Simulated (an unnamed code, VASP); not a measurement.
# Cross-check of CuF2 (CuF2 monolayer) between VASP and the unnamed code, part 2 of 2

Wanted: the spread between two codes on one cell, functional and k mesh. The cell is taken from a series of runs on this material, whose earlier steps may have relaxed, scaled, displaced or heated it; both programs get it as it stands.

VASP 6.6.1 and the unnamed code.

So far: The starting structure; the unnamed code: single point, r2SCAN, DFT+U.

### Step 3. VASP: single point, r2SCAN, DFT+U

Level of this step: r2SCAN, DFT+U (Cu d 3.9 eV), spin-polarised from an antiferromagnetic start; plane waves and PAW (Cu, F) (VASP).

The same cell, functional, mesh and smearing now go to VASP, with its own data sets.

Lines of VASP's logs that name or quote its potential files are left out.

INCAR reads:

```
SYSTEM = CuF2
PREC = Accurate
ENCUT = 580
EDIFF = 1E-06
NELM = 200
ISMEAR = -1
SIGMA = 0.03
LREAL = .FALSE.
ALGO = Normal
METAGGA = R2SCAN
LASPH = .TRUE.
NBANDS = 34
ISPIN = 2
MAGMOM = 0.78 -0.78 -0 0 -0 0
LDAU = .TRUE.
LDAUTYPE = 2
LDAUL = 2 -1
LDAUU = 3.9 0
LDAUJ = 0 0
LDAUPRINT = 1
LMAXMIX = 4
LORBIT = 11
LWAVE = .FALSE.
LCHARG = .FALSE.
ISIF = 2
GGA_COMPAT = .FALSE.
LMIXTAU = .TRUE.
KPAR = 2
```

POSCAR reads:

```
CuF2
1.0
    3.9567658800      3.7327980000      0.0000000000
    0.0000000000      7.4655960000      0.0000000000
    0.0000000000      0.0000000000     15.0000000000
Cu F
2 4
Direct
    0.0000000000      0.0000000000      0.5000000000
    0.0000000000      0.5000000000      0.5000000000
    0.5000000000      0.7500000000      0.5000000000
    0.5000000000      0.2500000000      0.5000000000
    0.0000000000      0.2500000000      0.5000000000
    0.0000000000      0.7500000000      0.5000000000
```

KPOINTS reads:

```
Automatic mesh
0
Gamma
7 7 1
0 0 0
```

PAW data sets: Cu and F (PBE family, release 64).

On the command line:

```
> mpirun -np 2 vasp_std
```

Numbers of over 12 decimals in the logs are rounded to 6 here.

Output:

```text
[banner, memory and clock lines left out]
running    2 mpi-ranks, on    1 nodes
 distrk:  each k-point on    1 cores,    2 groups
 distr:  one band on    1 cores,    1 groups

 POSCAR found type information on POSCAR CuF
 POSCAR found :  2 types and       6 ions
|                                                                             |
|               ----> ADVICE to this user running VASP <----                  |
|                                                                             |
|     You enforced a specific xc type in the INCAR file but a different       |
|     [... a line on the potential file left out ...]
|     I HOPE YOU KNOW WHAT YOU ARE DOING!                                     |
|                                                                             |

 LDA part: xc-table for (None), standard interpolation
 POSCAR, INCAR and KPOINTS ok, starting setup
 FFT: planning ... GRIDC
 FFT: planning ... GRID_SOFT
 FFT: planning ... GRID
 WAVECAR not read
 entering main loop
       N       E                     dE             d eps       ncg     rms          rms(c)
DAV:   1     0.547927113778E+03    0.54793E+03   -0.20018E+04  2176   0.129E+03
DAV:   2     0.630395378221E+02   -0.48489E+03   -0.43418E+03  2716   0.322E+02
DAV:   3    -0.528925554868E+02   -0.11593E+03   -0.11288E+03  2904   0.181E+02
DAV:   4    -0.589198653446E+02   -0.60273E+01   -0.60066E+01  2942   0.556E+01
DAV:   5    -0.590281042050E+02   -0.10824E+00   -0.10813E+00  2824   0.666E+00    0.151E+01
DAV:   6    -0.483335207724E+02    0.10695E+02   -0.35526E+01  3160   0.112E+02    0.533E+00
DAV:   7    -0.436992401793E+02    0.46343E+01   -0.53898E+00  3352   0.313E+01    0.402E+00
DAV:   8    -0.460053775710E+02   -0.23061E+01   -0.10045E+00  3122   0.275E+01    0.231E+00
DAV:   9    -0.428231577489E+02    0.31822E+01   -0.82723E-01  3342   0.185E+01    0.121E+00
DAV:  10    -0.430077664237E+02   -0.18461E+00   -0.26296E-01  3242   0.652E+00    0.467E-01
DAV:  11    -0.426490303402E+02    0.35874E+00   -0.75356E-02  3062   0.262E+00    0.203E-01
DAV:  12    -0.424003623179E+02    0.24867E+00   -0.42209E-02  3012   0.223E+00    0.131E-01
DAV:  13    -0.422754436193E+02    0.12492E+00   -0.12421E-02  2554   0.115E+00    0.951E-02
DAV:  14    -0.420685924587E+02    0.20685E+00   -0.10824E-01  2318   0.271E+00    0.152E-01
[...]
DAV:  32    -0.420640423892E+02   -0.51805E-03   -0.10594E-04  2880   0.103E-01    0.567E-03
DAV:  33    -0.420639931638E+02    0.49225E-04   -0.22315E-05  2938   0.667E-02    0.484E-03
DAV:  34    -0.420639390472E+02    0.54117E-04   -0.73095E-06  2094   0.329E-02    0.388E-03
DAV:  35    -0.420639590017E+02   -0.19955E-04   -0.53328E-06  2290   0.330E-02    0.186E-03
DAV:  36    -0.420640257949E+02   -0.66793E-04   -0.91676E-06  2206   0.332E-02    0.102E-03
DAV:  37    -0.420640330147E+02   -0.72198E-05   -0.19315E-06  1984   0.156E-02    0.860E-04
DAV:  38    -0.420640341999E+02   -0.11853E-05   -0.60970E-07  1466   0.891E-03    0.732E-04
DAV:  39    -0.420640340199E+02    0.17998E-06   -0.10335E-06  1688   0.109E-02
   1 F= -.42064034E+02 E0= -.42064034E+02  d E =-.282800E-10  mag=    -0.0000
```

From OUTCAR (step 3):

```text
ion  position               nearest neighbor table
   1  0.000  0.000  0.500-   5 1.87   6 1.87   3 1.98   4 1.98
   2  0.000  0.500  0.500-   5 1.87   6 1.87   4 1.98   3 1.98
   3  0.500  0.750  0.500-   2 1.98   1 1.98
   4  0.500  0.250  0.500-   1 1.98   2 1.98
   5  0.000  0.250  0.500-   1 1.87   2 1.87
   6  0.000  0.750  0.500-   1 1.87   2 1.87

  LATTYP: Found a base centered orthorhombic cell.
 ALAT       =     7.4655960000
 B/A-ratio  =     1.0600000000
 C/A-ratio  =     2.0092166787

 Subroutine GETGRP returns: Found  8 space group operations
 (whereof  8 operations were pure point group operations)

The static configuration has the point symmetry D_2h.

 Found     16 irreducible k-points:

   k-points           NKPTS =     16   k-points in BZ     NKDIM =     16   number of bands    NBANDS=     34

   dimension x,y,z NGX =    48 NGY =   60 NGZ =  120
   dimension x,y,z NGXF=    96 NGYF=  120 NGZF=  240

   ENCUT  =  580.0 eV  42.63 Ry    6.53 a.u.  10.68 14.66 29.46*2*pi/ulx,y,z

   NELECT =      50.0000    total number of electrons

 k-points in reciprocal lattice and weights: Automatic mesh
   0.00000000  0.00000000  0.00000000       0.020
   0.14285714  0.00000000  0.00000000       0.041
   0.28571429  0.00000000  0.00000000       0.041
   0.42857143  0.00000000  0.00000000       0.041
   0.00000000  0.14285714  0.00000000       0.082
   0.28571429  0.14285714  0.00000000       0.082
   0.42857143  0.14285714  0.00000000       0.082
  -0.42857143  0.14285714  0.00000000       0.041
   0.00000000  0.28571429  0.00000000       0.082
[...]
-0.42857143  0.42857143  0.00000000       0.082
  -0.28571429  0.42857143  0.00000000       0.041

atom =   1  type =  1  l = 2

 onsite density matrix

spin component  1

  0.9862 -0.0000 -0.0000 -0.0000  0.0000
 -0.0000  0.9813 -0.0000 -0.0000  0.0000
 -0.0000 -0.0000  0.9689  0.0000  0.0018
 -0.0000 -0.0000  0.0000  0.9785  0.0000
  0.0000  0.0000  0.0018  0.0000  1.0176

spin component  2

  0.9860  0.0000  0.0000 -0.0000 -0.0000
  0.0000  0.9800  0.0000  0.0000 -0.0000
  0.0000  0.0000  0.9603  0.0000 -0.0300
 -0.0000  0.0000  0.0000  0.9770 -0.0000
 -0.0000 -0.0000 -0.0300 -0.0000  0.2100

 occupancies and eigenvectors

  o =  0.2088  v =  0.0000  0.0000  0.0000  0.0000  0.0000  0.0000 -0.0000  0.0399 -0.0000  0.9992      0.0000  0.0000  0.0000  0.0000  0.0000  0.0000  0.0000  0.0000  0.0000  0.0000
  o =  0.9615  v =  0.0000  0.0000  0.0000  0.0000  0.0000  0.0000  0.0000 -0.9992  0.0000  0.0399      0.0000  0.0000  0.0000  0.0000  0.0000  0.0000  0.0000  0.0000  0.0000  0.0000
  o =  0.9689  v =  0.0000 -0.0000  0.9993 -0.0000 -0.0375  0.0000  0.0000  0.0000  0.0000  0.0000      0.0000  0.0000  0.0000  0.0000  0.0000  0.0000  0.0000  0.0000  0.0000  0.0000
  o =  0.9770  v =  0.0000  0.0000  0.0000  0.0000  0.0000  0.0000 -0.0000 -0.0000 -1.0000 -0.0000      0.0000  0.0000  0.0000  0.0000  0.0000  0.0000  0.0000  0.0000  0.0000  0.0000
  o =  0.9785  v =  0.0000 -0.0000 -0.0000 -1.0000  0.0000  0.0000  0.0000  0.0000  0.0000  0.0000      0.0000  0.0000  0.0000  0.0000  0.0000  0.0000  0.0000  0.0000  0.0000  0.0000
  o =  0.9800  v =  0.0000  0.0000  0.0000  0.0000  0.0000  0.0000 -1.0000 -0.0000  0.0000 -0.0000      0.0000  0.0000  0.0000  0.0000  0.0000  0.0000  0.0000  0.0000  0.0000  0.0000
  o =  0.9813  v =  0.0000 -1.0000 -0.0000  0.0000 -0.0000  0.0000  0.0000  0.0000  0.0000  0.0000      0.0000  0.0000  0.0000  0.0000  0.0000  0.0000  0.0000  0.0000  0.0000  0.0000
  o =  0.9860  v =  0.0000  0.0000  0.0000  0.0000  0.0000  1.0000  0.0000  0.0000  0.0000  0.0000      0.0000  0.0000  0.0000  0.0000  0.0000  0.0000  0.0000  0.0000  0.0000  0.0000
  o =  0.9862  v =  1.0000  0.0000  0.0000  0.0000  0.0000  0.0000  0.0000  0.0000  0.0000  0.0000      0.0000  0.0000  0.0000  0.0000  0.0000  0.0000  0.0000  0.0000  0.0000  0.0000
  o =  1.0177  v =  0.0000  0.0000 -0.0375  0.0000 -0.9993  0.0000  0.0000  0.0000  0.0000  0.0000      0.0000  0.0000  0.0000  0.0000  0.0000  0.0000  0.0000  0.0000  0.0000  0.0000

atom =   2  type =  1  l = 2

 onsite density matrix

spin component  1

  0.9860  0.0000 -0.0000 -0.0000  0.0000
  0.0000  0.9800 -0.0000  0.0000  0.0000
 -0.0000 -0.0000  0.9603  0.0000 -0.0300
 -0.0000  0.0000  0.0000  0.9770 -0.0000
  0.0000  0.0000 -0.0300 -0.0000  0.2100

spin component  2

  0.9862 -0.0000 -0.0000 -0.0000 -0.0000
 -0.0000  0.9813  0.0000 -0.0000 -0.0000
 -0.0000  0.0000  0.9689  0.0000  0.0018
 -0.0000 -0.0000  0.0000  0.9785 -0.0000
 -0.0000 -0.0000  0.0018 -0.0000  1.0176

 occupancies and eigenvectors

  o =  0.2088  v =  0.0000 -0.0000 -0.0399 -0.0000 -0.9992  0.0000  0.0000  0.0000  0.0000  0.0000      0.0000  0.0000  0.0000  0.0000  0.0000  0.0000  0.0000  0.0000  0.0000  0.0000
  o =  0.9615  v =  0.0000  0.0000 -0.9992  0.0000  0.0399  0.0000  0.0000  0.0000  0.0000  0.0000      0.0000  0.0000  0.0000  0.0000  0.0000  0.0000  0.0000  0.0000  0.0000  0.0000
  o =  0.9689  v =  0.0000  0.0000  0.0000  0.0000  0.0000  0.0000  0.0000  0.9993  0.0000 -0.0375      0.0000  0.0000  0.0000  0.0000  0.0000  0.0000  0.0000  0.0000  0.0000  0.0000
  o =  0.9770  v =  0.0000 -0.0000  0.0000  1.0000 -0.0000  0.0000  0.0000  0.0000  0.0000  0.0000      0.0000  0.0000  0.0000  0.0000  0.0000  0.0000  0.0000  0.0000  0.0000  0.0000
  o =  0.9785  v =  0.0000  0.0000  0.0000  0.0000  0.0000  0.0000 -0.0000 -0.0000  1.0000  0.0000      0.0000  0.0000  0.0000  0.0000  0.0000  0.0000  0.0000  0.0000  0.0000  0.0000
  o =  0.9800  v =  0.0000 -1.0000 -0.0000 -0.0000  0.0000  0.0000  0.0000  0.0000  0.0000  0.0000      0.0000  0.0000  0.0000  0.0000  0.0000  0.0000  0.0000  0.0000  0.0000  0.0000
  o =  0.9813  v =  0.0000  0.0000  0.0000  0.0000  0.0000  0.0000 -1.0000  0.0000 -0.0000 -0.0000      0.0000  0.0000  0.0000  0.0000  0.0000  0.0000  0.0000  0.0000  0.0000  0.0000
  o =  0.9860  v =  1.0000  0.0000  0.0000  0.0000  0.0000  0.0000  0.0000  0.0000  0.0000  0.0000      0.0000  0.0000  0.0000  0.0000  0.0000  0.0000  0.0000  0.0000  0.0000  0.0000
  o =  0.9862  v =  0.0000  0.0000  0.0000  0.0000  0.0000  1.0000  0.0000  0.0000  0.0000  0.0000      0.0000  0.0000  0.0000  0.0000  0.0000  0.0000  0.0000  0.0000  0.0000  0.0000
  o =  1.0177  v =  0.0000  0.0000  0.0000  0.0000  0.0000  0.0000 -0.0000  0.0375 -0.0000  0.9993      0.0000  0.0000  0.0000  0.0000  0.0000  0.0000  0.0000  0.0000  0.0000  0.0000

 average (electrostatic) potential at core
       1 -81.9568       2 -81.9568       3 -87.0728       4 -87.0728       5 -87.7776
       6 -87.7776

 E-fermi :  -6.3041

 spin component 1
 k-point     1 :       0.0000    0.0000    0.0000
  band No.  band energies     occupation
    ...
     21      -7.7423      1.00000
     22      -7.4184      1.00000
     23      -7.3686      1.00000
     24      -7.2059      1.00000
     25      -6.9483      1.00000
     26      -2.8078      0.00000
     27      -1.1027      0.00000
     28       0.9223      0.00000
     29       1.3185      0.00000
     30       2.6536      0.00000
    ...

 k-point     2 :       0.1429    0.0000    0.0000
  band No.  band energies     occupation
    ...
     21      -7.6157      1.00000
     22      -7.4205      1.00000
     23      -7.3307      1.00000
     24      -7.3199      1.00000
     25      -7.0571      1.00000
     26      -2.9455      0.00000
     27      -0.7915      0.00000
     28       1.0740      0.00000
     29       1.5201      0.00000
     30       2.6046      0.00000
    ...

 k-point     3 :       0.2857    0.0000    0.0000
  band No.  band energies     occupation
    ...
     21      -7.5898      1.00000
     22      -7.4253      1.00000
     23      -7.4069      1.00000
     24      -7.3062      1.00000
     25      -7.2476      1.00000
     26      -3.2754      0.00000
     27       0.0473      0.00000
     28       1.5069      0.00000
     29       2.1158      0.00000
     30       2.1287      0.00000
    ...

 k-point     4 :       0.4286    0.0000    0.0000
  band No.  band energies     occupation
    ...
     21      -7.6949      1.00000
     22      -7.4964      1.00000
     23      -7.4292      1.00000
     24      -7.2559      1.00000
     25      -7.1833      1.00000
     26      -3.5346      0.00000
     27       1.0520      0.00000
     28       1.7776      0.00000
     29       2.0804      0.00000
     30       2.3988      0.00000
    ...

 k-point     5 :       0.0000    0.1429    0.0000
  band No.  band energies     occupation
    ...
     21      -7.7107      1.00000
     22      -7.4645      1.00000
     23      -7.3592      1.00000
     24      -7.2353      1.00000
     25      -6.9976      1.00000
     26      -2.8723      0.00000
     27      -0.9291      0.00000
     28       1.0033      0.00000
     29       1.4260      0.00000
     30       2.6114      0.00000
    ...

 k-point     6 :       0.2857    0.1429    0.0000
  band No.  band energies     occupation
    ...
     21      -7.5714      1.00000
     22      -7.5010      1.00000
     23      -7.3919      1.00000
     24      -7.2741      1.00000
     25      -7.1759      1.00000
     26      -3.1027      0.00000
     27      -0.3468      0.00000
     28       1.2991      0.00000
     29       1.8270      0.00000
     30       2.1588      0.00000
    ...

  Total       -9.2822951     -2.4791652     -0.1676368     -0.0000000      0.0000000      0.0000000
  in kB      -33.5637020     -8.9643736     -0.6061551     -0.0000000      0.0000000      0.0000000
  external PRESSURE =     -14.3780769 kB  Pullay stress =       0.0000000 kB

  energy-cutoff  :      580.00
  volume of cell :      443.09
      direct lattice vectors                 reciprocal lattice vectors
     3.956765880  3.732798000  0.000000000     0.252731658  0.000000000  0.000000000
     0.000000000  7.465596000  0.000000000    -0.126365829  0.133947779  0.000000000
     0.000000000  0.000000000 15.000000000     0.000000000  0.000000000  0.066666667

 POSITION                                       TOTAL-FORCE (eV/Angst)
 -----------------------------------------------------------------------------------
      0.00000      0.00000      7.50000        -0.000000      0.000000      0.000000
      0.00000      3.73280      7.50000        -0.000000     -0.000000      0.000000
      1.97838      7.46560      7.50000        -0.000000     -0.000000     -0.000000
      1.97838      3.73280      7.50000        -0.000000      0.000000     -0.000000
      0.00000      1.86640      7.50000         0.000000      0.000000      0.000000
      0.00000      5.59920      7.50000         0.000000     -0.000000      0.000000
 -----------------------------------------------------------------------------------
    total drift:                                0.000000      0.000000     -0.000000

  FREE ENERGIE OF THE ION-ELECTRON SYSTEM (eV)
  ---------------------------------------------------
  free  energy   TOTEN  =       -42.0640340199 eV

  energy  without entropy=      -42.0640340199  energy(sigma->0) =      -42.06403402

 total charge
# of ion       s       p       d       tot
------------------------------------------
    1        0.289   0.311   9.028   9.629
    2        0.289   0.311   9.028   9.629
    3        1.729   4.367   0.000   6.096
    4        1.729   4.367   0.000   6.096
    5        1.729   4.401   0.000   6.130
    6        1.729   4.401   0.000   6.130
--------------------------------------------------
tot          7.496  18.158  18.057  43.710

 magnetization (x)
# of ion       s       p       d       tot
------------------------------------------
    1       -0.009  -0.006   0.820   0.804
    2        0.009   0.006  -0.820  -0.804
    3        0.000   0.000   0.000   0.000
    4        0.000   0.000   0.000   0.000
    5        0.000   0.000   0.000   0.000
    6        0.000   0.000   0.000   0.000
--------------------------------------------------
tot          0.000   0.000   0.000   0.000

[... 1 further part left out ...]
```

### Step 4. Comparison

Known differences besides the potentials themselves: VASP starts from the moments at which the unnamed code ended; U acts on the PAW sphere in VASP and on atomic orbitals in the unnamed code, so only states and trends compare; VASP keeps PBE cores, the unnamed code makes them for the functional; the data sets hold 66 valence electrons in the unnamed code (on its default PAW (the set named soft_2) files) and 50 in VASP; the cutoff is 500 eV in the unnamed code and 580 eV in VASP; site moments are counted in spheres of each program's own size. Total energies have different zeros and are not compared.

Compared:

| quantity | unnamed code | VASP | difference |
| --- | --- | --- | --- |
| gap on the k mesh (eV) | 3.201 | 3.414 | -0.213 |
| moment on Cu1 (μB) | 0.78 | 0.80 | -0.02 |
| moment on Cu2 (μB) | -0.78 | -0.80 | +0.02 |

A gap on the mesh is an upper bound, since the band edges may lie between its points. Where the cell holds vacuum, a pressure given here is an average over it and none of the material.

### Step 5. Further runs

Further runs change the set-up of one program: the unnamed code's method, potentials or start, or VASP's data sets, cutoff or form of LDA. The table gives the unnamed code less VASP for each quantity, since a change that brings one quantity closer may part another. Site moments also change with the sphere that a data set brings.

| run | gap on the k mesh (eV) | moment on Cu1 (μB) | moment on Cu2 (μB) |
| --- | --- | --- | --- |
| as above | -0.21 | -0.021 | 0.021 |
| VASP with the data sets Cu_sv_GW and F and a cutoff of 670 eV | -0.59 | -0.045 | 0.045 |

### Step 6. Outcome

* difference in gap on the k mesh (single point, r2SCAN, DFT+U): -0.21 eV

**Reading.** The difference in gap on the k mesh is -0.21 eV (single point, r2SCAN, DFT+U). The data sets hold unlike numbers of valence electrons (66 in the unnamed code and 50 in VASP), so part of the differences may come from the potentials. Single point, r2SCAN, DFT+U, VASP with the data sets Cu_sv_GW and F and a cutoff of 670 eV: the difference in gap on the k mesh goes from -0.21 to -0.59 eV; the difference in moment on Cu1 goes from -0.021 to -0.045 μB; the difference in moment on Cu2 goes from 0.021 to 0.045 μB. How closely two codes agree says nothing of how well the functional describes the real material.

[Lines on the potential files, build, host, timing and source positions are cut from VASP's logs without a mark.]

[Logs are printed without paths, hosts, clocks, repeated set-up lines and the standing remarks that a program may print on its own settings, such as how far it seeks lower states.]

[Hosts, paths, dates, database ids (printed as entryN), source tags and the programs' standing remarks are cut or masked in the printed files.]

[VASP runs that did not converge can be left out without a line of their own.]
